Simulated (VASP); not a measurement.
# NiI2: how numerical settings change the zone-centre modes, part 2 of 2

How far do the zone-centre frequencies of NiI2 depend on the numerical settings? The starting structure is a cell with measured lattice constants from the literature and the atomic positions of a computed structure of the Materials Project.

VASP 6.6.1.

Results so far: reference A2u 189.8 cm⁻¹.

## 3. Modes with a 5×5×5 mesh

Level of this step: LDA, DFT+U (Ni d 6.2 eV), spin-polarised from a ferromagnetic start; plane waves and PAW (I, Ni) (VASP).

Against step 2 the input has a 5×5×5 mesh.

INCAR reads:

```
SYSTEM = NiI2
PREC = Accurate
ENCUT = 450
EDIFF = 1E-08
NELM = 100
ISMEAR = 0
SIGMA = 0.03
LREAL = .FALSE.
ALGO = Normal
GGA = CA
NBANDS = 20
ISPIN = 2
MAGMOM = 0 0 1
LDAU = .TRUE.
LDAUTYPE = 2
LDAUL = -1 2
LDAUU = 0 6.2
LDAUJ = 0 0
LDAUPRINT = 1
LASPH = .TRUE.
LMAXMIX = 4
LORBIT = 11
LWAVE = .FALSE.
LCHARG = .FALSE.
KPAR = 8
IBRION = 6
NFREE = 2
POTIM = 0.015
NSW = 1
ISIF = 2
```

POSCAR reads:

```
NiI2
1.0
   -3.8331967669      0.0000000000      0.0000000000
    1.9165983834     -3.3196457779      0.0000000000
    1.9165983834      1.1065485926      6.4595603370
I Ni
2 1
Direct
    0.4887815199      0.7443907600      0.2331722798
    0.5112184801      0.2556092400      0.7668277202
    0.0000000000      0.0000000000      0.0000000000
```

KPOINTS reads:

```
Automatic mesh
0
Gamma
5 5 5
0 0 0
```

Potentials, in the order of the species: I and Ni (LDA family, release 64).

On the command line:

```console
$ mpirun -np 8 vasp_std
```

Log:

```text
[banner, memory and clock lines left out]
running    8 mpi-ranks, on    1 nodes
[...]
[... a notice as in an earlier step ...]

 LDA part: xc-table for (Slater(with rela. corr.)+CA(PZ))
 , standard interpolation
 POSCAR, INCAR and KPOINTS ok, starting setup
[...]
entering main loop
       N       E                     dE             d eps       ncg     rms          rms(c)
DAV:   1     0.137930151044E+03    0.13793E+03   -0.89687E+03  1528   0.953E+02
DAV:   2     0.456222573886E+01   -0.13337E+03   -0.12788E+03  1636   0.218E+02
DAV:   3    -0.698932810919E+01   -0.11552E+02   -0.11383E+02  1820   0.765E+01
DAV:   4    -0.727870217207E+01   -0.28937E+00   -0.28916E+00  2032   0.117E+01
[...]
DAV:  19    -0.828019509649E+01   -0.10754E-06   -0.24556E-07  2076   0.639E-03    0.141E-03
DAV:  20    -0.828019511864E+01   -0.22148E-07   -0.47840E-08  1804   0.431E-03    0.370E-04
DAV:  21    -0.828019512524E+01   -0.65963E-08   -0.23517E-08  1204   0.132E-03
   1 F= -.82801951E+01 E0= -.82801951E+01  d E =-.178967E-12  mag=     2.0000
[... from here on, the cycles between the ionic steps are left out ...]
   2 F= -.82799114E+01 E0= -.82799114E+01  d E =-.221911E-12  mag=     2.0000
   3 F= -.82799112E+01 E0= -.82799112E+01  d E =-.221910E-12  mag=     2.0000
   4 F= -.82796030E+01 E0= -.82796030E+01  d E =-.672393E-14  mag=     2.0000
   5 F= -.82795677E+01 E0= -.82795677E+01  d E =-.578693E-11  mag=     2.0000
   6 F= -.82796626E+01 E0= -.82796626E+01  d E =-.179654E-12  mag=     2.0000
   7 F= -.82796626E+01 E0= -.82796626E+01  d E =-.179662E-12  mag=     2.0000
   8 F= -.82794815E+01 E0= -.82794815E+01  d E =-.232551E-12  mag=     2.0000
   9 F= -.82794815E+01 E0= -.82794815E+01  d E =-.232447E-12  mag=     2.0000
 Finite differences progress:
  Degree of freedom:   4/  4
  Displacement:        2/  2
  Total:               8/  8
```

Elapsed: 1.9 min, on 8 MPI ranks of Intel Xeon Platinum 8259CL at 2.50GHz (Skylake/Cascade Lake), shared host; peak memory 3 GiB; 15 min of CPU time.

From OUTCAR (step 3):

```text
  Total        0.0795601      0.0795601     -0.0211684      0.0000000      0.0000000      0.0000000
  in kB        1.5507805      1.5507805     -0.4126119      0.0000000      0.0000000      0.0000000
  external PRESSURE =       0.8963163 kB  Pullay stress =       0.0000000 kB

 POSITION                                       TOTAL-FORCE (eV/Angst)
 -----------------------------------------------------------------------------------
     -0.00000     -2.21310      1.50619         0.000000      0.000000     -0.046052
     -0.00000      0.00000      4.95337         0.000000      0.000000     -0.049027
     -0.00000      0.00000     -0.01500        -0.000000     -0.000000      0.095079
 -----------------------------------------------------------------------------------
    total drift:                               -0.000013     -0.000009      0.000125

  FREE ENERGIE OF THE ION-ELECTRON SYSTEM (eV)
  ---------------------------------------------------
  free  energy   TOTEN  =        -8.2794814968 eV

  energy  without entropy=       -8.2794814968  energy(sigma->0) =       -8.27948150

 magnetization (x)
# of ion       s       p       d       tot
------------------------------------------
    1        0.010   0.176   0.002   0.188
    2        0.010   0.176   0.002   0.188
    3        0.003   0.003   1.427   1.432
--------------------------------------------------
tot          0.022   0.355   1.430   1.808

[... 1 part as in an earlier step ...]

[... 2 further parts left out ...]
[key lines of the parts left out:]
E-fermi :   5.2143
```

The last energy, forces and stress in OUTCAR belong to the last displaced cell, not to that of POSCAR.

With a 5×5×5 mesh the modes are A2u 190.1, Eu 164.4, A1g 128.3, Eg 75.7 cm⁻¹; the largest shift is +0.3 cm⁻¹, in A2u, from the reference.

## 4. Modes with a cutoff of 270 eV

Against step 2 the input has ENCUT = 270.

Changes to INCAR since step 3:

```diff
@@ -2,3 +2,3 @@
 PREC = Accurate
-ENCUT = 450
+ENCUT = 270
 EDIFF = 1E-08
```

POSCAR is that of step 3.

KPOINTS reads:

```
Automatic mesh
0
Gamma
10 10 10
0 0 0
```

On the command line:

```console
$ mpirun -np 8 vasp_std
```

Log:

```text
[... set-up lines as in an earlier step ...]
 entering main loop
       N       E                     dE             d eps       ncg     rms          rms(c)
DAV:   1     0.106764597577E+03    0.10676E+03   -0.66505E+03  9384   0.623E+02
DAV:   2     0.297067649843E+00   -0.10647E+03   -0.10277E+03 10440   0.176E+02
DAV:   3    -0.705530700992E+01   -0.73524E+01   -0.72742E+01 11404   0.540E+01
DAV:   4    -0.720281236203E+01   -0.14751E+00   -0.14745E+00 12476   0.788E+00
[...]
DAV:  20    -0.824569552646E+01   -0.49340E-07   -0.14220E-07 12868   0.394E-03    0.989E-04
DAV:  21    -0.824569553932E+01   -0.12867E-07   -0.14762E-08  6516   0.144E-03    0.456E-04
DAV:  22    -0.824569554113E+01   -0.18065E-08   -0.34915E-09  5172   0.933E-04
   1 F= -.82456955E+01 E0= -.82456955E+01  d E =-.195584E-13  mag=     2.0000
[... from here on, the cycles between the ionic steps are left out ...]
   2 F= -.82454093E+01 E0= -.82454093E+01  d E =-.240440E-13  mag=     2.0000
   3 F= -.82454074E+01 E0= -.82454074E+01  d E =-.240438E-13  mag=     2.0000
   4 F= -.82453976E+01 E0= -.82453976E+01  d E =-.368068E-14  mag=     2.0000
   5 F= -.82447688E+01 E0= -.82447688E+01  d E =-.127895E-12  mag=     2.0000
   6 F= -.82451540E+01 E0= -.82451540E+01  d E =-.199740E-13  mag=     2.0000
   7 F= -.82451540E+01 E0= -.82451540E+01  d E =-.199955E-13  mag=     2.0000
   8 F= -.82449649E+01 E0= -.82449649E+01  d E =-.280268E-13  mag=     2.0000
   9 F= -.82449649E+01 E0= -.82449649E+01  d E =-.280685E-13  mag=     2.0000
 Finite differences progress:
  Degree of freedom:   4/  4
  Displacement:        2/  2
  Total:               8/  8
```

Wall time 4.7 min (8 MPI ranks); peak memory 6.7 GiB.

Parts of OUTCAR (step 4):

```text
  Total       -0.0179511     -0.0179511     -0.0363436     -0.0000000      0.0000000      0.0000000
  in kB       -0.3499024     -0.3499024     -0.7084073     -0.0000000      0.0000000      0.0000000
  external PRESSURE =      -0.4694040 kB  Pullay stress =       0.0000000 kB

 POSITION                                       TOTAL-FORCE (eV/Angst)
 -----------------------------------------------------------------------------------
     -0.00000     -2.21310      1.50619         0.000000      0.000000     -0.026901
     -0.00000      0.00000      4.95337         0.000000      0.000000     -0.069455
     -0.00000      0.00000     -0.01500        -0.000000     -0.000000      0.096355
 -----------------------------------------------------------------------------------
    total drift:                               -0.000006     -0.000005      0.001791

  FREE ENERGIE OF THE ION-ELECTRON SYSTEM (eV)
  ---------------------------------------------------
  free  energy   TOTEN  =        -8.2449649042 eV

  energy  without entropy=       -8.2449649042  energy(sigma->0) =       -8.24496490

 magnetization (x)
# of ion       s       p       d       tot
------------------------------------------
    1        0.010   0.174   0.002   0.186
    2        0.010   0.174   0.002   0.186
    3        0.003   0.003   1.422   1.429
--------------------------------------------------
tot          0.023   0.352   1.426   1.801

[... 1 part as in an earlier step ...]

[... 2 further parts left out ...]
[key lines of the parts left out:]
E-fermi :   5.2639
```

With a cutoff of 270 eV the modes are A2u 191.2, Eu 165.5, A1g 128.6, Eg 76.2 cm⁻¹; the largest shift is +1.4 cm⁻¹, in A2u, from the reference.

## 5. Modes with a 12×12×12 mesh

Against step 2 the input has a 12×12×12 mesh.

Changes to INCAR since step 4:

```diff
@@ -2,3 +2,3 @@
 PREC = Accurate
-ENCUT = 270
+ENCUT = 450
 EDIFF = 1E-08
```

POSCAR is that of step 4.

KPOINTS reads:

```
Automatic mesh
0
Gamma
12 12 12
0 0 0
```

On the command line:

```console
$ mpirun -np 8 vasp_std
```

Log:

```text
[... set-up lines as in an earlier step ...]
 entering main loop
       N       E                     dE             d eps       ncg     rms          rms(c)
DAV:   1     0.139032580499E+03    0.13903E+03   -0.89364E+03 15144   0.956E+02
DAV:   2     0.457852224549E+01   -0.13445E+03   -0.12889E+03 16460   0.220E+02
DAV:   3    -0.697440284466E+01   -0.11553E+02   -0.11395E+02 18216   0.760E+01
DAV:   4    -0.726424835667E+01   -0.28985E+00   -0.28952E+00 20376   0.117E+01
[...]
DAV:  19    -0.829260205359E+01   -0.31759E-06   -0.42892E-07 20644   0.105E-02    0.163E-03
DAV:  20    -0.829260216215E+01   -0.10856E-06   -0.37869E-07 20444   0.933E-03    0.954E-04
DAV:  21    -0.829260217068E+01   -0.85345E-08   -0.48329E-08 14744   0.308E-03
   1 F= -.82926022E+01 E0= -.82926022E+01  d E =-.661157E-15  mag=     2.0000
[... from here on, the cycles between the ionic steps are left out ...]
   2 F= -.82923176E+01 E0= -.82923176E+01  d E =-.884054E-15  mag=     2.0000
   3 F= -.82923175E+01 E0= -.82923175E+01  d E =-.883987E-15  mag=     2.0000
   4 F= -.82919904E+01 E0= -.82919904E+01  d E =-.133372E-15  mag=     2.0000
   5 F= -.82919952E+01 E0= -.82919952E+01  d E =-.455046E-14  mag=     2.0000
   6 F= -.82920692E+01 E0= -.82920692E+01  d E =-.675286E-15  mag=     2.0000
   7 F= -.82920692E+01 E0= -.82920692E+01  d E =-.675366E-15  mag=     2.0000
   8 F= -.82918907E+01 E0= -.82918907E+01  d E =-.974789E-15  mag=     2.0000
   9 F= -.82918907E+01 E0= -.82918907E+01  d E =-.973867E-15  mag=     2.0000
 Finite differences progress:
  Degree of freedom:   4/  4
  Displacement:        2/  2
  Total:               8/  8
```

It took 16 min on 8 MPI ranks; peak memory 21 GiB.

OUTCAR, selected parts (step 5):

```text
  Total        0.0020337      0.0020337     -0.0064135      0.0000000      0.0000000      0.0000000
  in kB        0.0396410      0.0396410     -0.1250112      0.0000000      0.0000000      0.0000000
  external PRESSURE =      -0.0152430 kB  Pullay stress =       0.0000000 kB

 POSITION                                       TOTAL-FORCE (eV/Angst)
 -----------------------------------------------------------------------------------
     -0.00000     -2.21310      1.50619         0.000000      0.000000     -0.047243
     -0.00000      0.00000      4.95337         0.000000      0.000000     -0.047537
     -0.00000      0.00000     -0.01500        -0.000000     -0.000000      0.094780
 -----------------------------------------------------------------------------------
    total drift:                               -0.000013     -0.000009      0.000126

  FREE ENERGIE OF THE ION-ELECTRON SYSTEM (eV)
  ---------------------------------------------------
  free  energy   TOTEN  =        -8.2918907365 eV

  energy  without entropy=       -8.2918907365  energy(sigma->0) =       -8.29189074

[... 2 parts as in an earlier step ...]

[... 2 further parts left out ...]
[key lines of the parts left out:]
E-fermi :   5.2535
```

With a 12×12×12 mesh the modes are A2u 189.8, Eu 164.4, A1g 128.3, Eg 75.9 cm⁻¹, as with the reference.

## 6. All runs side by side

| run | A2u | Eu | A1g | Eg | core minutes |
| --- | --- | --- | --- | --- | --- |
| reference | 189.8 | 164.4 | 128.3 | 75.9 | 70.3 |
| a 5×5×5 mesh | 190.1 | 164.4 | 128.3 | 75.7 | 15.1 |
| a cutoff of 270 eV | 191.2 | 165.5 | 128.6 | 76.2 | 37.7 |
| a 12×12×12 mesh | 189.8 | 164.4 | 128.3 | 75.9 | 124.0 |

Modes are in cm⁻¹, degenerate ones as one, matched between runs by symmetry and order. A number in brackets counts the listed modes of one symmetry from the lowest. The symmetry labels come from an automatic analysis and can be wrong where levels nearly coincide. Core minutes are wall time times ranks of the run shown, on a shared host.

## 7. Summary of results

```yaml
a2u_reference: 189.8 cm⁻¹
eg_reference: 75.9 cm⁻¹
a2u_a_5x5x5_mesh: 190.1 cm⁻¹
eg_a_5x5x5_mesh: 75.7 cm⁻¹
a2u_a_cutoff_of_270_ev: 191.2 cm⁻¹
eg_a_cutoff_of_270_ev: 76.2 cm⁻¹
a2u_a_12x12x12_mesh: 189.8 cm⁻¹
eg_a_12x12x12_mesh: 75.9 cm⁻¹
```

**Reading.** The largest change comes with a cutoff of 270 eV: +1.4 cm⁻¹ in A2u. On finer settings the modes change by less than 0.1 cm⁻¹ with a 12×12×12 mesh. Other changes move the modes by more: +0.3 cm⁻¹ in A2u with a 5×5×5 mesh and +1.4 cm⁻¹ in A2u with a cutoff of 270 eV. The frequencies are harmonic, and the splitting of polar modes by their long-range field is left out. Further runs on this material are not shown.

[Lines on the potential files, build, host, timing and source positions are cut from VASP's logs without a mark.]

[Logs are printed without paths, hosts, clocks, repeated set-up lines and the standing remarks that a program may print on its own settings, such as how far it seeks lower states.]

[Hosts, paths, dates, database ids (printed as entryN), source tags and the programs' standing remarks are cut or masked in the printed files.]
